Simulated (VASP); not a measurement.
A run of VASP 6.6.1 is set up as follows.

POSCAR

```
CuS
1.0
    0.0000000000      2.4768214169      2.4768214169
    2.4768214169      0.0000000000      2.4768214169
    2.4768214169      2.4768214169      0.0000000000
Cu S
1 1
Direct
    0.0000000000      0.0000000000      0.0000000000
    0.5000000000      0.5000000000      0.5000000000
```

INCAR.step1

```
ALGO = Normal
EDIFF = 1E-4
ENCUT = 520
GGA = PE
ISMEAR = 0
LASPH = True
LCHARG = False
LREAL = False
LWAVE = True
NBANDS = 16
NELM = 80
PREC = Accurate
SIGMA = 0.1
```

The input INCAR.step2:

```
ALGO = Normal
EDIFF = 1E-6
ENCUT = 520
ISIF = 2
ISMEAR = 0
ISTART = 1
LASPH = True
LCHARG = True
LELF = True
LMIXTAU = True
LREAL = False
LVHAR = True
LWAVE = False
METAGGA = R2SCAN
NBANDS = 16
NELM = 80
PREC = Accurate
SIGMA = 0.1
```

File KPOINTS:

```
k-points
0
Gamma
  14 14 14
```

Potentials or basis: VASP PAW PBE potentials, release 64 (Cu, S).

The run is started by

```bash
$ cat potpaw_PBE.64/Cu/POTCAR potpaw_PBE.64/S/POTCAR > POTCAR
$ cp INCAR.step1 INCAR
$ mpirun -np 1 vasp_std > vasp.out
$ cp INCAR.step2 INCAR
$ mpirun -np 1 vasp_std > vasp.out
```

**Question.** What does it give for the pressure?

**Answer.** -5.7 GPa.

**Question.** What does it give for the band gap on the k mesh?

**Answer.** Zero (an odd number of electrons rules out a gap without spin polarisation).

Caveat: the cell stands under tension; the PAW data sets were made with another functional, which shifts forces and pressure a little. With open d or f shells a metallic result of r2SCAN can be an artefact of self-interaction; +U or a hybrid may open a gap.

Timing: the r2SCAN single point behind this (2 atoms in its input) took 94 s of wall time on one MPI rank of Intel Xeon 6975P-C (Granite Rapids). The host was shared, so the time is rough.
